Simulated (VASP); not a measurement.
# CaP2Ru2 (I4/mmm) in VASP: single point with r2SCAN

Aim: the single point of CaP2Ru2 with r2SCAN.

Program: VASP 6.6.1. These are calculated values, not measurements. Logs are shortened: lines on timing, memory, paths and dates and some standing lists are left out, and cuts for length are marked.

### 1 The cell of the first run

The structure is tetragonal, space group I4/mmm (No. 139). The conventional cell has a = 3.975 Å, b = 3.975 Å, c = 9.297 Å, α = 90.00°, β = 90.00°, γ = 90.00°. Within 4.0 Å of Ca (site symmetry 4/mmm) lie 10 P at 3.05 to 3.47 Å and 8 Ru at 3.06 Å and 4 Ca at 3.98 Å. Within 3.1 Å of P (site symmetry 4mm) lie 4 Ru at 2.29 Å and 1 P at 2.36 Å and 4 Ca at 3.05 Å. Ru (site symmetry -4m2) has 4 P at 2.29 Å and 4 Ru at 2.81 Å and 4 Ca at 3.06 Å within 3.1 Å.

### 2 Single point, r2SCAN (14.69 Å³/atom)

File POSCAR:

```
CaP2Ru2
1.0
   -1.9875330845      1.9875330845      4.6486053435
    1.9875330845     -1.9875330845      4.6486053435
    1.9875330845      1.9875330845     -4.6486053435
Ca P Ru
1 2 2
Direct
    0.0000000000      0.0000000000      0.0000000000
    0.6268141933      0.6268141933      0.0000000000
    0.3731858067      0.3731858067      0.0000000000
    0.7500000000      0.2500000000      0.5000000000
    0.2500000000      0.7500000000      0.5000000000
```

File INCAR.step1:

```
SYSTEM = CaP2Ru2
PREC     = Accurate       ! precision mode
ENCUT    = 520            ! plane-wave cutoff, eV
ISMEAR   = 0              ! smearing method
SIGMA    = 0.1            ! smearing width, eV
LREAL    = .False.        ! projectors in reciprocal space
LASPH    = .True.         ! aspherical terms in the spheres
NELM     = 100            ! most SCF steps
NBANDS   = 32             ! bands
GGA      = PE             ! functional
ALGO     = Normal         ! electronic algorithm
EDIFF    = 1E-4           ! SCF threshold, eV
LWAVE    = .True.         ! write WAVECAR
LCHARG   = .False.        ! write CHGCAR
```

File INCAR.step2:

```
SYSTEM = CaP2Ru2
PREC     = Accurate       ! precision mode
ENCUT    = 520            ! plane-wave cutoff, eV
EDIFF    = 1E-6           ! SCF threshold, eV
ISMEAR   = 0              ! smearing method
SIGMA    = 0.1            ! smearing width, eV
LREAL    = .False.        ! projectors in reciprocal space
LASPH    = .True.         ! aspherical terms in the spheres
NELM     = 100            ! most SCF steps
ALGO     = Normal         ! electronic algorithm
ISIF     = 2              ! what is computed and relaxed
LWAVE    = .False.        ! write WAVECAR
LCHARG   = .False.        ! write CHGCAR
METAGGA  = R2SCAN         ! meta-GGA
LMIXTAU  = .True.       
NBANDS   = 32             ! bands
ISTART   = 1
```

File KPOINTS:

```
regular mesh
0
Gamma
  12 12 12
  0 0 0
```

Potentials or basis: VASP PAW PBE potentials, release 64 (Ca_sv, P, Ru_pv).

On the command line:

```sh
$ cat potpaw_PBE.64/Ca_sv/POTCAR potpaw_PBE.64/P/POTCAR potpaw_PBE.64/Ru_pv/POTCAR > POTCAR
$ cp INCAR.step1 INCAR
$ mpirun -np 1 vasp_std > vasp.out
$ cp INCAR.step2 INCAR
$ mpirun -np 1 vasp_std > vasp.out
```

OUTCAR:

```text
SYSTEM = CaP2Ru2
   PREC = Accurate
   ENCUT = 520
   EDIFF = 1E-6
   ISMEAR = 0
   LREAL = .False.
   LASPH = .True.
   NELM = 100
   ISIF = 2
   METAGGA = R2SCAN
   ISTART = 1

 ion  position               nearest neighbor table
   1  0.000  0.000  0.000-   3 3.05   2 3.05   2 3.05   2 3.05   2 3.05   3 3.05   3 3.05   3 3.05
                             5 3.06   4 3.06   5 3.06   4 3.06   4 3.06   4 3.06   5 3.06   5 3.06
   2  0.627  0.627  0.000-   5 2.29   4 2.29   4 2.29   5 2.29   3 2.36   1 3.05   1 3.05   1 3.05
                             1 3.05
   3  0.373  0.373  0.000-   4 2.29   5 2.29   5 2.29   4 2.29   2 2.36   1 3.05   1 3.05   1 3.05
                             1 3.05
   4  0.750  0.250  0.500-   3 2.29   2 2.29   3 2.29   2 2.29   5 2.81   5 2.81   5 2.81   5 2.81
                             1 3.06   1 3.06   1 3.06   1 3.06
   5  0.250  0.750  0.500-   3 2.29   2 2.29   3 2.29   2 2.29   4 2.81   4 2.81   4 2.81   4 2.81
                             1 3.06   1 3.06   1 3.06   1 3.06

  LATTYP: Found a body centered tetragonal cell.
 ALAT       =     3.9750661690
 C/A-ratio  =     2.3388819938

  Lattice vectors:

 A1 = (  -1.9875330845,   1.9875330845,   4.6486053435)
 A2 = (   1.9875330845,  -1.9875330845,   4.6486053435)
 A3 = (   1.9875330845,   1.9875330845,  -4.6486053435)

Analysis of symmetry for initial positions (statically):
=====================================================================
 Subroutine PRICEL returns:
 Original cell was already a primitive cell.

 Routine SETGRP: Setting up the symmetry group for a
 body centered tetragonal supercell.

 Subroutine GETGRP returns: Found 16 space group operations
 (whereof 16 operations were pure point group operations)
 out of a pool of 16 trial point group operations.

The static configuration has the point symmetry D_4h.

Analysis of symmetry for dynamics (positions and initial velocities):
=====================================================================
 Subroutine PRICEL returns:
 Original cell was already a primitive cell.

 Routine SETGRP: Setting up the symmetry group for a
 body centered tetragonal supercell.

 Subroutine GETGRP returns: Found 16 space group operations
 (whereof 16 operations were pure point group operations)
 out of a pool of 16 trial point group operations.

The dynamic configuration has the point symmetry D_4h.

 Subroutine INISYM returns: Found 16 space group operations
 (whereof 16 operations are pure point group operations),
 and found     1 'primitive' translations

----------------------------------------------------------------------------------------

                                     Primitive cell

  volume of cell :      73.4533

  direct lattice vectors                    reciprocal lattice vectors
    -1.987533085  1.987533085  4.648605343     0.000000000  0.251568139  0.107559142
     1.987533085 -1.987533085  4.648605343     0.251568139  0.000000000  0.107559142
     1.987533085  1.987533085 -4.648605343     0.251568139  0.251568139  0.000000000

  length of vectors
     5.432320606  5.432320606  5.432320606     0.273597328  0.273597328  0.355771075

  position of ions in fractional coordinates (direct lattice)
     0.000000000  0.000000000  0.000000000
     0.626814193  0.626814193  0.000000000
     0.373185807  0.373185807  0.000000000
     0.750000000  0.250000000  0.500000000
     0.250000000  0.750000000  0.500000000

  ion indices of the primitive-cell ions
   primitive index   ion index
                 1           1
                 2           2
                 3           3
                 4           4
                 5           5

----------------------------------------------------------------------------------------

 KPOINTS: regular mesh

Automatic generation of k-mesh.
 Grid dimensions read from file:
 generate k-points for:   12   12   12

 Generating k-lattice:

  Cartesian coordinates                     Fractional coordinates (reciprocal lattice)
     0.000000000  0.020964012  0.008963262     0.083333333  0.000000000  0.000000000
     0.020964012  0.000000000  0.008963262     0.000000000  0.083333333  0.000000000
     0.020964012  0.020964012  0.000000000     0.000000000  0.000000000  0.083333333

  Length of vectors
     0.022799777  0.022799777  0.029647590

  Shift w.r.t. Gamma in fractional coordinates (k-lattice)
     0.000000000  0.000000000  0.000000000

 Subroutine IBZKPT returns following result:
 ===========================================

 Found    163 irreducible k-points:

 Following reciprocal coordinates:
            Coordinates               Weight
  0.000000  0.000000  0.000000      1.000000
  0.083333  0.000000  0.000000      8.000000
  0.166667  0.000000 -0.000000      8.000000
  0.250000  0.000000  0.000000      8.000000
  0.333333  0.000000 -0.000000      8.000000
  0.416667 -0.000000  0.000000      8.000000
[... 16 lines left out ...]
  0.500000  0.166667  0.000000     16.000000
 -0.416667  0.166667  0.000000     16.000000
 [... further k-points ...]
   k-points           NKPTS =    163   k-points in BZ     NKDIM =    163   number of bands    NBANDS=     32
   number of dos      NEDOS =    301   number of ions     NIONS =      5
   total plane-waves  NPLWV =  64000
   dimension x,y,z NGX =    40 NGY =   40 NGZ =   40
   dimension x,y,z NGXF=    80 NGYF=   80 NGZF=   80
   ions per type =               1   2   2
   NGX,Y,Z   is equivalent  to a cutoff of  12.24, 12.24, 12.24 a.u.
   NGXF,Y,Z  is equivalent  to a cutoff of  24.48, 24.48, 24.48 a.u.
 SYSTEM =  CaP2Ru2
   PREC   = accura    normal or accurate (medium, high low for compatibility)
   ISTART =      1    job   : 0-new  1-cont  2-samecut
   ICHARG =      0    charge: 1-file 2-atom 10-const
   ISPIN  =      1    spin polarized calculation?
   LNONCOLLINEAR =      F non collinear calculations
   LSORBIT =      F    spin-orbit coupling
   LASPH  =      T    aspherical Exc in radial PAW
   ENCUT  =  520.0 eV  38.22 Ry    6.18 a.u.  10.10 10.10 10.10*2*pi/ulx,y,z
   NELM   =    100;   NELMIN=  2; NELMDL=  0     # of ELM steps
   EDIFF  = 0.1E-05   stopping-criterion for ELM
   LREAL  =      F    real-space projection
   EDIFFG = 0.1E-04   stopping-criterion for IOM
   NSW    =      0    number of steps for IOM
   IBRION =     -1    ionic relax: 0-MD 1-quasi-New 2-CG
   NFREE  =      0    steps in history (QN), initial steepest desc. (CG)
   ISIF   =      2    stress and relaxation
   ISYM   =      2    0-nonsym 1-usesym 2-fastsym
   POTIM  = 0.5000    time-step for ionic-motion
   TEBEG  =    0.0;   TEEND  =   0.0 temperature during run
   PSTRESS=    0.0 pullay stress
   NELECT =      48.0000    total number of electrons
   NUPDOWN=      -1.0000    fix difference up-down
   EMIN   =  10.00;   EMAX   =-10.00  energy-range for DOS
   EFERMI =   0.00;   METHOD = LEGACY
   ISMEAR =     0;   SIGMA  =   0.10  broadening in eV -4-tet -1-fermi 0-gaus
   EFERMI_NEDOS =   21; number of points for ismear=-14 and -15
   IALGO  =     38    algorithm
   IMIX   =      4    mixing-type and parameters
     AMIX     =   0.40;   BMIX     =  1.00
     AMIX_MAG =   1.60;   BMIX_MAG =  1.00
  volume/ion in A,a.u.               =      14.69        99.14
  Fermi-wavevector in a.u.,A,eV,Ry     =   1.420642  2.684625 27.459616  2.018225
  Thomas-Fermi vector in A             =   2.541536
   LORBIT       =      0    0 simple, 1 ext, 2 COOP (PROOUT), +10 PAW based schemes
   METAGGA = R2SCAN    functional components
   LHFCALC =     F    Hartree Fock is set to
   AEXX    =    0.0000 exact exchange contribution
   IVDW    =     0    specifies the selected vdW correction
   LEPSILON=     F    determine dielectric tensor
   LRPA    =     F    only Hartree local field effects (RPA)
 non-spin polarized calculation
 Gauss-broadening in eV      SIGMA  =   0.10
  energy-cutoff  :      520.00
  volume of cell :       73.45
 maximum number of plane-waves:      2013
   NGX = 21   NGY = 21   NGZ = 21

 number of electron      48.0000004 magnetization

 Free energy of the ion-electron system (eV)
  ---------------------------------------------------
  ext. energy  EPLUGINS =         0.00000000
  ---------------------------------------------------
  free energy    TOTEN  =       -80.68545073 eV

  energy without entropy =      -80.67802594  energy(sigma->0) =      -80.68173833

 E-fermi :  10.2393     XC(G=0): -13.0044

 val. band max:       10.2327779351   @ k =  -0.1667   0.4167   0.1667
 cond. band min:      10.2439842497   @ k =  -0.2500  -0.3333   0.0833
 fundamental gap:      0.0112063146
 Fermi energy:        10.2393193190

 k-point     1 :       0.0000    0.0000    0.0000
  band No.  band energies     occupation
      1     -34.1916      2.00000
      2     -34.1916      2.00000
      3     -33.8325      2.00000
      4     -33.8127      2.00000
      5     -33.8127      2.00000
      6     -33.7295      2.00000
[... 24 lines left out ...]
     31      15.1428      0.00000
     32      16.8570      0.00000

 k-point     2 :       0.0833    0.0000    0.0000
  band No.  band energies     occupation
      1     -34.1862      2.00000
      2     -34.1853      2.00000
      3     -33.8308      2.00000
      4     -33.8203      2.00000
      5     -33.8193      2.00000
      6     -33.7311      2.00000
[... 24 lines left out ...]
     31      15.3106      0.00000
     32      16.4475      0.00000
[... 733 lines left out ...]
     31      15.6333      0.00000
     32      15.8296      0.00000

 k-point    24 :      -0.4167    0.1667    0.0000
  band No.  band energies     occupation
      1     -34.1711      2.00000
      2     -34.0885      2.00000
      3     -33.9363      2.00000
      4     -33.8505      2.00000
      5     -33.7910      2.00000
      6     -33.7686      2.00000
[... 24 lines left out ...]
     31      15.6838      0.00000
     32      15.8296      0.00000

 [... further k-points ...]

------------------------ aborting loop because EDIFF is reached ----------------------------------------

  FORCE on cell =-STRESS in cart. coord.  units (eV):
  Direction    XX          YY          ZZ          XY          YZ          ZX
  --------------------------------------------------------------------------------------
  -------------------------------------------------------------------------------------
  Total        6.1487289      6.1487289      6.0744684      0.0000000     -0.0000000      0.0000000
  in kB      134.1172140    134.1172140    132.4974306      0.0000000     -0.0000000      0.0000000
  external PRESSURE =     133.5772862 kB  Pullay stress =       0.0000000 kB

 VOLUME and BASIS-vectors are now :
 -----------------------------------------------------------------------------
  energy-cutoff  :      520.00
  volume of cell :       73.45
      direct lattice vectors                 reciprocal lattice vectors
    -1.987533085  1.987533085  4.648605343     0.000000000  0.251568139  0.107559142
     1.987533085 -1.987533085  4.648605343     0.251568139  0.000000000  0.107559142
     1.987533085  1.987533085 -4.648605343     0.251568139  0.251568139  0.000000000

 POSITION                                       TOTAL-FORCE (eV/Angst)
 -----------------------------------------------------------------------------------
      0.00000      0.00000      0.00000         0.000000      0.000000      0.000000
      0.00000      0.00000      5.82762        -0.000000     -0.000000     -0.012043
      0.00000      0.00000      3.46959         0.000000      0.000000      0.012043
     -0.00000      1.98753      2.32430         0.000000      0.000000      0.000000
      1.98753     -0.00000      2.32430         0.000000      0.000000      0.000000
 -----------------------------------------------------------------------------------
    total drift:                                0.000000     -0.000000     -0.000000

  FREE ENERGIE OF THE ION-ELECTRON SYSTEM (eV)
  ---------------------------------------------------
  free  energy   TOTEN  =       -80.6854507264 eV

  energy  without entropy=      -80.6780259403  energy(sigma->0) =      -80.68173833
```

It took 25 min on 1 thread of Intel Xeon 8259CL, shared host; peak memory 0.52 GiB.

What came out:

```
Free energy            : -80.6855 eV
Pressure               : 13.4 GPa
Largest force          : 0.012 eV/Å
Band gap on the k mesh : zero (bands 24 and 25 overlap by 2.52 eV)
```

Forces in eV/Å, atoms in the order of the input:
```
Ca   0.000  0.000  0.000
P    0.000  0.000 -0.012
P    0.000  0.000  0.012
Ru   0.000  0.000  0.000
Ru   0.000  0.000  0.000
```

Stress tensor (GPa, compression positive):
```
13.41  0.00  0.00
 0.00 13.41  0.00
 0.00  0.00 13.25
```

Caveat: the cell stands under pressure; the PAW data sets were made with another functional, which shifts forces and pressure a little.
